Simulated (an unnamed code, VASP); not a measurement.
**Cross-check of TiPt between VASP and the unnamed code**

Wanted: the spread between two codes on one cell, functional and k mesh. Of the first pair: The two relaxations start from unlike cells of this crystal (the structure described is the unnamed code's start), so only their ends are compared.

Program: the unnamed code. Level of theory: plane waves, with VASP 6.6.1 beside it; PBEsol. Results are calculated unless marked as measured.

## 1. The structure

It takes space group Cmmm (No. 65, orthorhombic). Conventional cell: a = 6.280 Å, b = 6.280 Å, c = 3.140 Å, α = 90.00°, β = 90.00°, γ = 90.00°. Ti has 8 Pt at 2.71 to 2.76 Å and 1 Ti at 2.78 Å nearest. Nearest to Pt lie 1 Pt at 2.70 Å and 8 Ti at 2.71 to 2.76 Å. Farther neighbours are not listed.

Structure file:

```xyz
4
Lattice="-3.1398 0.0000 0.0000 0.0000 -3.1398 -3.1398 0.0000 -3.1398 3.1398" Properties=species:S:1:pos:R:3 pbc="T T T"
Ti   -1.5699   -4.5277   -1.5699
Ti   -1.5699   -1.7520   -1.5699
Pt    0.0000   -3.1398    0.2200
Pt    0.0000   -3.1398    2.9198
```

## 2. VASP: relaxation of cell and atoms, PBEsol, pair 1

The relaxed volume is the usual yardstick between codes: in a stiff, nearly cubic crystal its relative difference is about their pressure difference at one cell divided by the bulk modulus.

Lines of VASP's logs that name or quote its potential files are left out.

File INCAR:

```
SYSTEM = TiPt
PREC = Accurate
ENCUT = 500
EDIFF = 1E-07
NELM = 120
ISMEAR = 1
SIGMA = 0.2
LREAL = .FALSE.
ALGO = Normal
GGA = PS
NBANDS = 28
LASPH = .TRUE.
LORBIT = 11
LWAVE = .FALSE.
LCHARG = .FALSE.
ISIF = 3
IBRION = 2
NSW = 80
EDIFFG = -0.005
GGA_COMPAT = .FALSE.
NELMIN = 4
KPAR = 2
```

File POSCAR:

```
TiPt
1.0
   -2.7567228731      0.0000000000      0.0000000000
    0.0000000000     -3.2707059250     -3.3566255594
    0.0000000000     -3.2707059250      3.3566255594
Ti Pt
2 2
Direct
    0.5000000000      0.9657333388      0.4657333388
    0.5000000000      0.5342665020      0.0342665020
    0.0000000000      0.4605911952      0.5394086456
    0.0000000000      0.0394086456      0.9605911952
```

File KPOINTS:

```
Automatic mesh
0
Gamma
14 10 10
0 0 0
```

Potentials, in the order of the species: Ti_sv and Pt (PBE family, release 64).

Run with:

```
$ mpirun -np 2 vasp_std
```

Numbers of over 12 decimals in the logs are rounded to 6 here.

Log:

```text
[banner, memory and clock lines left out]
running    2 mpi-ranks, on    1 nodes
 distrk:  each k-point on    1 cores,    2 groups
 distr:  one band on    1 cores,    1 groups

 POSCAR found type information on POSCAR TiPt
 POSCAR found :  2 types and       4 ions
|                                                                             |
|               ----> ADVICE to this user running VASP <----                  |
|                                                                             |
|     You enforced a specific xc type in the INCAR file but a different       |
|     [... a line on the potential file left out ...]
|     I HOPE YOU KNOW WHAT YOU ARE DOING!                                     |
|                                                                             |

 LDA part: xc-table for (Slater+PW92), standard interpolation
 POSCAR, INCAR and KPOINTS ok, starting setup
 FFT: planning ... GRIDC
 FFT: planning ... GRID_SOFT
 FFT: planning ... GRID
 WAVECAR not read
 entering main loop
       N       E                     dE             d eps       ncg     rms          rms(c)
DAV:   1     0.496057657578E+03    0.49606E+03   -0.21530E+04 13896   0.179E+03
DAV:   2     0.211620748749E+02   -0.47490E+03   -0.46042E+03 14216   0.508E+02
DAV:   3    -0.346383349980E+02   -0.55800E+02   -0.53949E+02 23892   0.146E+02
DAV:   4    -0.380862051264E+02   -0.34479E+01   -0.34196E+01 18484   0.347E+01
DAV:   5    -0.382679103430E+02   -0.18171E+00   -0.18158E+00 20284   0.666E+00    0.194E+01
DAV:   6    -0.348172067092E+02    0.34507E+01   -0.14669E+01 17676   0.333E+01    0.713E+00
DAV:   7    -0.346947536969E+02    0.12245E+00   -0.66092E+00 17788   0.164E+01    0.498E+00
DAV:   8    -0.343305700470E+02    0.36418E+00   -0.17692E+00 17776   0.980E+00    0.155E+00
DAV:   9    -0.343309802213E+02   -0.41017E-03   -0.13530E-01 19052   0.291E+00    0.561E-01
DAV:  10    -0.343293775123E+02    0.16027E-02   -0.21170E-02 18240   0.974E-01    0.120E-01
DAV:  11    -0.343294336510E+02   -0.56139E-04   -0.93101E-04 19368   0.242E-01    0.391E-02
DAV:  12    -0.343293854974E+02    0.48154E-04   -0.98194E-05 20524   0.688E-02    0.210E-02
DAV:  13    -0.343293783722E+02    0.71252E-05   -0.18716E-05 16248   0.363E-02    0.103E-02
DAV:  14    -0.343293777831E+02    0.58909E-06   -0.25549E-06 15516   0.130E-02    0.364E-03
DAV:  15    -0.343293780675E+02   -0.28438E-06   -0.31805E-07 15240   0.418E-03    0.993E-04
DAV:  16    -0.343293780727E+02   -0.52296E-08   -0.25957E-08  9228   0.123E-03
   1 F= -.34329378E+02 E0= -.34330671E+02  d E =-.343294E+02
 curvature:   0.00 expect dE= 0.000E+00 dE for cont linesearch  0.000E+00
 trial: gam= 0.00000 g(F)=  0.263E-05 g(S)=  0.132E-04 ort = 0.000E+00 (trialstep = 0.100E+01)
 search vector abs. value=  0.158E-04
 bond charge predicted
       N       E                     dE             d eps       ncg     rms          rms(c)
DAV:   1    -0.343294300854E+02   -0.52018E-04   -0.30971E-03 14436   0.515E-01    0.492E-02
DAV:   2    -0.343293981910E+02    0.31894E-04   -0.17857E-04 15300   0.100E-01    0.228E-02
DAV:   3    -0.343293874678E+02    0.10723E-04   -0.39035E-05 18036   0.420E-02    0.909E-03
DAV:   4    -0.343293859581E+02    0.15097E-05   -0.10260E-05 19400   0.231E-02    0.282E-03
DAV:   5    -0.343293858892E+02    0.68906E-07   -0.60368E-07 15412   0.617E-03
   2 F= -.34329386E+02 E0= -.34330691E+02  d E =-.781655E-05
 trial-energy change:   -0.000008  1 .order   -0.000008   -0.000016   -0.000001
 step:   1.0838(harm=  1.0636)  dis= 0.00025  next Energy=   -34.329386 (dE=-0.786E-05)
 reached required accuracy - stopping structural energy minimisation
```

Hardware: 2 MPI ranks of Intel Xeon Platinum 8488C (Sapphire Rapids), shared host.

Parts of OUTCAR (step 2):

```text
ion  position               nearest neighbor table
   1  0.500  0.966  0.466-   3 2.71   4 2.71   3 2.71   4 2.71   4 2.77   3 2.77   4 2.77   3 2.77
                             2 2.82
   2  0.500  0.534  0.034-   3 2.71   4 2.71   3 2.71   4 2.71   4 2.77   3 2.77   4 2.77   3 2.77
                             1 2.82
   3  0.000  0.461  0.539-   1 2.71   2 2.71   1 2.71   2 2.71   1 2.77   1 2.77   2 2.77   2 2.77
                             4 2.83   4 3.31   4 3.31
   4  0.000  0.039  0.961-   1 2.71   2 2.71   1 2.71   2 2.71   1 2.77   1 2.77   2 2.77   2 2.77
                             3 2.83   3 3.31   3 3.31

  LATTYP: Found a base centered orthorhombic cell.
 ALAT       =     6.5414118500
 B/A-ratio  =     1.0262694465
 C/A-ratio  =     0.4214262817

 Subroutine GETGRP returns: Found  8 space group operations
 (whereof  4 operations were pure point group operations)

The static configuration has the point symmetry C_2v.
 The point group associated with its full space group is D_2h.

 Found    248 irreducible k-points:

   k-points           NKPTS =    248   k-points in BZ     NKDIM =    248   number of bands    NBANDS=     28

   dimension x,y,z NGX =    20 NGY =   36 NGZ =   36
   dimension x,y,z NGXF=    40 NGYF=   72 NGZF=   72

   ENCUT  =  500.0 eV  36.75 Ry    6.06 a.u.   5.03  8.54  8.54*2*pi/ulx,y,z

   NELECT =      44.0000    total number of electrons

 k-points in reciprocal lattice and weights: Automatic mesh
   0.00000000  0.00000000  0.00000000       0.001
   0.07142857  0.00000000  0.00000000       0.001
   0.14285714  0.00000000  0.00000000       0.001
   0.21428571  0.00000000  0.00000000       0.001
   0.28571429  0.00000000  0.00000000       0.001
   0.35714286  0.00000000  0.00000000       0.001
   0.42857143  0.00000000  0.00000000       0.001
   0.50000000  0.00000000  0.00000000       0.001
   0.00000000  0.10000000  0.00000000       0.003
[...]
0.42857143  0.50000000  0.50000000       0.001
   0.50000000  0.50000000  0.50000000       0.001

 average (electrostatic) potential at core
       1 -70.1702       2 -70.1702       3 -63.6741       4 -63.6741

 E-fermi :  10.7851

 k-point     1 :       0.0000    0.0000    0.0000
  band No.  band energies     occupation
    ...
     20       8.6163      2.00000
     21       9.9470      2.00000
     22      10.1429      2.00005
     23      10.5675      2.06402
     24      10.7484      1.30447
     25      11.5630     -0.00000
     26      12.4764     -0.00000
     27      13.3926     -0.00000
     28      13.5398     -0.00000

 k-point     2 :       0.0714    0.0000    0.0000
  band No.  band energies     occupation
    ...
     19       8.4631      2.00000
     20       8.6847      2.00000
     21       9.9560      2.00000
     22      10.0471      2.00000
     23      10.6510      1.89802
     24      10.8657      0.37499
     25      11.5231     -0.00000
     26      12.4564     -0.00000
     27      13.3170     -0.00000
     28      13.5597     -0.00000

 k-point     3 :       0.1429    0.0000    0.0000
  band No.  band energies     occupation
    ...
     18       8.0423      2.00000
     19       8.4248      2.00000
     20       8.8249      2.00000
     21       9.7801      2.00000
     22       9.9167      2.00000
     23      10.9370      0.04209
     24      11.2094     -0.01058
     25      11.4143     -0.00008
     26      12.3418     -0.00000
     27      12.8340     -0.00000
    ...

  Total        0.0026991      0.0057956     -0.0063673      0.0000000      0.0000000      0.0000000
  in kB        0.0714469      0.1534101     -0.1685438      0.0000000      0.0000000      0.0000000
  external PRESSURE =       0.0187710 kB  Pullay stress =       0.0000000 kB

  energy-cutoff  :      500.00
  volume of cell :       60.53
      direct lattice vectors                 reciprocal lattice vectors
    -2.755819066  0.000000000  0.000000000    -0.362868525  0.000000000  0.000000000
     0.000000000 -3.271388322 -3.356919604     0.000000000 -0.152840308 -0.148946075
     0.000000000 -3.271388322  3.356919604     0.000000000 -0.152840308  0.148946075

 POSITION                                       TOTAL-FORCE (eV/Angst)
 -----------------------------------------------------------------------------------
     -1.37791     -4.68298     -1.67846         0.000000     -0.002215      0.000000
     -1.37791     -1.85980     -1.67846         0.000000      0.002215      0.000000
      0.00000     -3.27139      0.26435         0.000000      0.000000     -0.001622
      0.00000     -3.27139      3.09257         0.000000      0.000000      0.001622
 -----------------------------------------------------------------------------------
    total drift:                                0.000000     -0.000877      0.000296

  FREE ENERGIE OF THE ION-ELECTRON SYSTEM (eV)
  ---------------------------------------------------
  free  energy   TOTEN  =       -34.3293858892 eV

  energy  without entropy=      -34.3333006439  energy(sigma->0) =      -34.33069081

 reached required accuracy - stopping structural energy minimisation

 total charge
# of ion       s       p       d       tot
------------------------------------------
    1        2.221   6.164   1.888  10.273
    2        2.221   6.164   1.888  10.273
    3        0.785   0.690   8.008   9.483
    4        0.785   0.690   8.008   9.483
--------------------------------------------------
tot          6.012  13.708  19.793  39.512

[... 3 further parts left out ...]
```

The PAW data sets were made with PBE, which is usual practice but a small mismatch for other functionals.

## 3. The unnamed code: relaxation of cell and atoms, PBEsol, pair 1

The unnamed code runs on its PAW soft_1 files.

Its own start cell and the same functional, mesh and smearing now go to the unnamed code, which takes its cutoff from its data sets.

File input.yaml:

```yaml
crystal:
  lattice:
    - [-3.1398317154, 0.0, 0.0]
    - [0.0, -3.1398317154, -3.1398317154]
    - [0.0, -3.1398317154, 3.1398317154]
  atoms:
    - { symbol: Ti, position: [0.5, -0.0289901641, 0.4710098359] }
    - { symbol: Ti, position: [0.5, 0.5289901641, 0.0289901641] }
    - { symbol: Pt, position: [0.0, 0.4649662753, 0.5350337247] }
    - { symbol: Pt, position: [0.0, 1.0350337247, 0.9649662753] }
kpoints:
  mp_grid: { grid: [14, 10, 10] }
hamiltonian:
  xc: pbesol
  pseudopotentials: { kind: paw, paw: { folder: soft_1 }, xc_functional: pbe }
scf:
  occupations: { method: methfessel_paxton, width: 0.2 }
output:
  forces: true
  stress: true
  eigenvalues: true
relax:
  adjacent_minimum: "off"
  f_tol: 0.002
  max_steps: 120
  cell: { stress_tol: 0.03 }
```

Run with:

```
$ dft run input.yaml --threads 4 --pin off --max-ram 10240MiB --backend cpu --events-out ev --progress --plain --runs-dir out
```

Log:

```text
Engine: dft, aarch64-unknown-linux-gnu
Pseudopotentials: kind: paw
Pseudopotential: Ti, paw, valence charge 12, recommended cutoff 420 eV (normal), soft_1/Ti.paw
Pseudopotential: Pt, paw, valence charge 18, recommended cutoff 420 eV (normal), soft_1/Pt.paw
Functional definition: PBEsol
  exchange = pbesol_x
  correlation = pbesol_c
Crystal: 4 atoms, lattice volume = 61.908 Å³
Basis set: ecut = 420 eV, 1243 PW (Γ), exchange–correlation on 48×60×60 points (8 copies of the dense FFT grid, shifted against one another)
Bands: 36, of which v1, the nominal top of the filled ones, is band 30 counted from 1 (29 counted from 0)
Symmetry: 8 space group operations
Space group: Cmmm (ITA 65), of the structure as read, at distance tolerance 4.0e-5 Å
k-points: 248 of 1400
Non-local potential: Ti, projectors of the file, l = 0: 3, l = 1: 2, l = 2: 3, l = 3: 1
Non-local potential: Pt, projectors of the file, l = 0: 3, l = 1: 2, l = 2: 2, l = 3: 1
PAW form: soft (Blöchl's): semilocal exchange-correlation on the pseudo side does not see the compensation charge
PAW frozen core: Ti, regenerated for the run's functional, and the local potential with it (the file was generated under x = pbe(κ = 0.804, μ = 0.219515), c = pbe(β = 0.066725))
PAW frozen core: Pt, regenerated for the run's functional, and the local potential with it (the file was generated under x = pbe(κ = 0.804, μ = 0.219515), c = pbe(β = 0.066725))
PAW one-centre angular grid: Ti, 590 points (default); XC on 64 Gauss nodes
PAW one-centre angular grid: Pt, 590 points (default); XC on 64 Gauss nodes
Initial density: superposition of atomic densities (chi_scale 0.1, normalization cell, long waves kept (reshape's long-wave potential 0.00 eV rms))
Initial wavefunctions: pseudopotential atomic-orbital guess
Functional: x = pbesol(κ = 0.804, μ = 0.123457), c = pbesol(β = 0.046)
SCF iter   1: F=—  HF=-29734.803585 eV  |F-HF|=—  |Δ(HF+E_count)|=         —  Δρ=3.59e-1  dr2=1.46e2  ethr=3.10e-3  ⟨swp⟩=3.1  Hψ=26395  notcnv=0
preconditioner: auto → Kerker (q_TF=auto, 2.714 Å⁻¹)  [metal: Δε(μ)=0.003 eV  Ē_g=3.899 eV  σ=0.200 eV  W_gap=0.01  n_scr=18 (ndim 8)  ℏωp=25.0 eV  f_vac=0.000  D(μ)=4.85/eV (n_scr^D=62)]
SCF iter   2: F=—  HF=-29724.408235 eV  |F-HF|=—  |Δ(HF+E_count)|=    1.04e1  S|Δr|=    0.00e0  Δρ=1.62e-1  dr2=3.13e1  ethr=3.10e-3  ⟨swp⟩=2.2  Hψ=18857  notcnv=0  defer=46
SCF iter   3: F=—  HF=-29721.945588 eV  |F-HF|=—  |Δ(HF+E_count)|=    2.46e0  S|Δr|=    0.00e0  Δρ=3.03e-2  dr2=4.94e-1  ethr=3.10e-3  ⟨swp⟩=3.2  Hψ=16904  notcnv=0  defer=34
SCF iter   4: F=—  HF=-29721.860019 eV  |F-HF|=—  |Δ(HF+E_count)|=   8.56e-2  S|Δr|=    0.00e0  Δρ=8.00e-3  dr2=2.76e-2  ethr=8.24e-4  ⟨swp⟩=2.6  Hψ=17219  notcnv=0
SCF iter   5: F=—  HF=-29721.853402 eV  |F-HF|=—  |Δ(HF+E_count)|=   6.62e-3  S|Δr|=    0.00e0  Δρ=2.04e-3  dr2=3.63e-3  ethr=4.60e-5  ⟨swp⟩=2.0  Hψ=15477  notcnv=0
SCF iter   6: F=—  HF=-29721.853038 eV  |F-HF|=—  |Δ(HF+E_count)|=   3.65e-4  S|Δr|=    0.00e0  Δρ=5.60e-4  dr2=2.76e-4  ethr=6.04e-6  ⟨swp⟩=1.4  Hψ=9189  notcnv=0
SCF iter   7: F=—  HF=-29721.853009 eV  |F-HF|=—  |Δ(HF+E_count)|=   2.85e-5  S|Δr|=    0.00e0  Δρ=1.36e-4  dr2=1.10e-5  ethr=4.60e-7  ⟨swp⟩=2.2  Hψ=11228  notcnv=0
SCF iter   8: F=—  HF=-29721.853052 eV  |F-HF|=—  |Δ(HF+E_count)|=   4.22e-5  S|Δr|=    0.00e0  Δρ=2.51e-5  dr2=2.91e-7  ethr=1.83e-8  ⟨swp⟩=2.0  Hψ=12255  notcnv=0
SCF iter   9: F=-29721.853051 eV  HF=-29721.853051 eV  |F-HF|=5.02e-8  |Δ(HF+E_count)|=   5.99e-8  S|Δr|=    0.00e0  Δρ=8.28e-6  dr2=6.04e-8  ethr=1.67e-10  ⟨swp⟩=5.4  Hψ=32786  notcnv=0
SCF 1 converged in 9 iterations: F = -29721.853051 eV  dr2 = 6.04e-8
  greatest PAW one-centre occupation: 1.000 electrons in one spin orbital (limit 2), on the Pt atom at site 3 (counted from 0), in its partial waves of l = 0
relax step   1: F+E_penalty+E_count = -29721.85305143 eV  Δ(F+E_penalty+E_count) = +0.000e0 eV  max|allowed force component| = 2.269e-1 eV/Å  Δτ_max = 0.0000 Å  P = -0.938 GPa  Ω = 61.908 Å³  (9 SCF iters, dr2 threshold 1.00e-7 eV, accepted)
[...]
relax step  10: F+E_penalty+E_count = -29722.30452745 eV  Δ(F+E_penalty+E_count) = +3.368e-4 eV  max|allowed force component| = 7.638e-4 eV/Å  Δτ_max = 0.0000 Å  P = +0.011 GPa  Ω = 60.583 Å³  stress off target by 4.60e-2 GPa  SCF on the basis re-selected at this cell (its energy is not comparable with the rows above)  (6 SCF iters)
[...]
relax step  11: F+E_penalty+E_count = -29722.30452837 eV  Δ(F+E_penalty+E_count) = -9.172e-7 eV  max|allowed force component| = 5.327e-4 eV/Å  Δτ_max = 0.0001 Å  P = -0.001 GPa  Ω = 60.586 Å³  energy of the carried Pulay correction = -1.100e-6 eV  (4 SCF iters, dr2 threshold 5.28e-9 eV, accepted)
[...]
relax step  12: F+E_penalty+E_count = -29722.30452930 eV  Δ(F+E_penalty+E_count) = -9.331e-7 eV  max|allowed force component| = 5.333e-4 eV/Å  Δτ_max = 0.0000 Å  P = -0.001 GPa  Ω = 60.586 Å³  stress off target by 2.04e-3 GPa  SCF on the basis re-selected at this cell (its energy is not comparable with the rows above)  (5 SCF iters)
basis re-selected at this cell: Δ(F+E_penalty+E_count) = -9.331e-7 eV, ΔP = -0.000 GPa vs the last step (what re-selecting the basis moved, of the pressure what is left beyond the Pulay correction that the steps carried, after the strain that the cell walked since its last selection, with what the two solves' SCF thresholds leave and, on support functions, any second-order correction that the steps lacked; it is no m [...]
SCF converged after 5 iterations
Stability not checked: this state was not tested for a lower state beside it, because cold or Methfessel-Paxton smearing, or corrected tetrahedra, fill the levels in a way that the test cannot read (fill_not_monotonic; see scf.lower_state_search)
Free energy (F): -29722.304529 eV
Harris-Foulkes:  -29722.304529 eV  (|F-HF|=1.09e-11)
Internal energy: -29722.308403 eV  (E = F + TS)
E sigma→0 (E₀):  -29722.305498 eV
Entropy (-TS):   0.003874 eV (0.969 meV/atom)
Fermi energy:    19.618017 eV
--- Per-component energies (eV) ---
  E_band       = -590.880186
  E_kinetic    = 1756.679004
  E_local      = -4710.326182  (includes V_loc(G=0)·N_el)
  E_nonlocal   = 535.491744
  E_hartree    = 1825.744490
  E_xc         = -695.923128
  E_vxc        = -836.296464  (∫ρ·V_xc dr)
  E_paw        = -20725.959264  (= ΣΔE_a)
  E_vpaw       = -987.919311  (= ΣTr[D̂ρ^β])
  E_aug_tail   = 0.002045  (compensation charges beyond the density's cutoff)
  E_ewald      = -7708.869945
  E_core_change = 0.852832  (= ΣΔE_core)
  E_smearing   = 0.003874  (= −TS)
  E_closure    = -0.000000  (closes the sum)
  Σ components = -29722.304529   (vs F -29722.304529, Δ=0.00e0)
--- Forces (eV/Å), atoms counted from 1 ---
  atom   1  Ti     0.00000000    -0.00053330     0.00000000
  atom   2  Ti    -0.00000000     0.00053330     0.00000000
  atom   3  Pt     0.00000000     0.00000000    -0.00017333
  atom   4  Pt    -0.00000000    -0.00000000     0.00017333
  max |Σ_I F_I| component: 1.08e-19 eV/Å
--- Stress (GPa, compression-positive) ---
        0.000809      -0.000000      -0.000000
       -0.000000      -0.002044      -0.000000
       -0.000000      -0.000000      -0.001424
  P = ⅓ Tr σ = -0.0009 GPa (-0.009 kbar)
--- Band table (eV; the first three rows and the last of 248) ---
  k-point 0: bands = [... 26 lower, 17.3581, 17.4466, 18.7731, 18.9702, 19.3973, 19.5808, 20.4011, 21.3176, ... 2 higher]
  k-point 1: bands = [... 26 lower, 17.2702, 17.3719, 18.7785, 19.0898, 19.3471, 19.5496, 20.4108, 21.4290, ... 2 higher]
  k-point 2: bands = [... 26 lower, 17.1858, 17.4243, 18.6190, 19.2339, 19.4081, 19.5218, 20.4301, 21.6219, ... 2 higher]
  k-point 247: bands = [... 26 lower, 19.8866, 19.9525, 20.1862, 20.2617, 20.3105, 20.8857, 20.9107, 21.0846, ... 2 higher]
--- Relaxed structure (10 steps of the walk, 8 accepted, 2 SCFs on fresh bases) ---
  F+E_penalty+E_count = -29722.30452930 eV   max|allowed force component| = 5.333e-4 eV/Å   (the final SCF, on the basis selected at the relaxed cell)
  cell:  # Å, volume = 60.5856 Å³
    - [-2.757074, 0.0, 0.0]
    - [0.0, -3.271894, -3.358085]
    - [0.0, -3.271894, 3.358085]
  atoms:
    - { symbol: Ti, position: [0.5, -0.034153, 0.465847] }
    - { symbol: Ti, position: [0.5, 0.534153, 0.034153] }
    - { symbol: Pt, position: [0, 0.460659, 0.539341] }
    - { symbol: Pt, position: [0, 1.039341, 0.960659] }
```

Elapsed: 82 s, on 4 threads of Arm Neoverse V2, shared host; peak memory 0.7 GiB.

The column dr2 measures how far the density is from self-consistency, as an energy; F and HF (Harris–Foulkes) agree once it is small.

## 4. Side by side

Known differences besides the potentials themselves: the data sets hold 60 valence electrons in the unnamed code (on its PAW soft_1 files) and 44 in VASP; the cutoff is 420 eV in the unnamed code and 500 eV in VASP; the unnamed code makes its cores anew for this functional, VASP keeps those of its PBE data sets; the unnamed code adds a Pulay correction to the stress that steers its cell, VASP none. Total energies have different zeros and are not compared.

The two programs side by side:

| quantity | unnamed code | VASP | difference |
| --- | --- | --- | --- |
| volume (Å³) | 60.59 | 60.53 | +0.10 % |
| edge a after relaxation, in the typed setting (Å) | 2.757 | 2.756 | +0.05 % |
| edge b after relaxation, in the typed setting (Å) | 4.689 | 4.687 | +0.03 % |

(Part 1 of 2 ends here.)

[Lines on the potential files, build, host, timing and source positions are cut from VASP's logs without a mark.]

[Logs are printed without paths, hosts, clocks, repeated set-up lines and the standing remarks that a program may print on its own settings, such as how far it seeks lower states.]

[Hosts, paths, dates, database ids (printed as entryN), source tags and the programs' standing remarks are cut or masked in the printed files.]

[VASP runs that did not converge can be left out without a line of their own.]
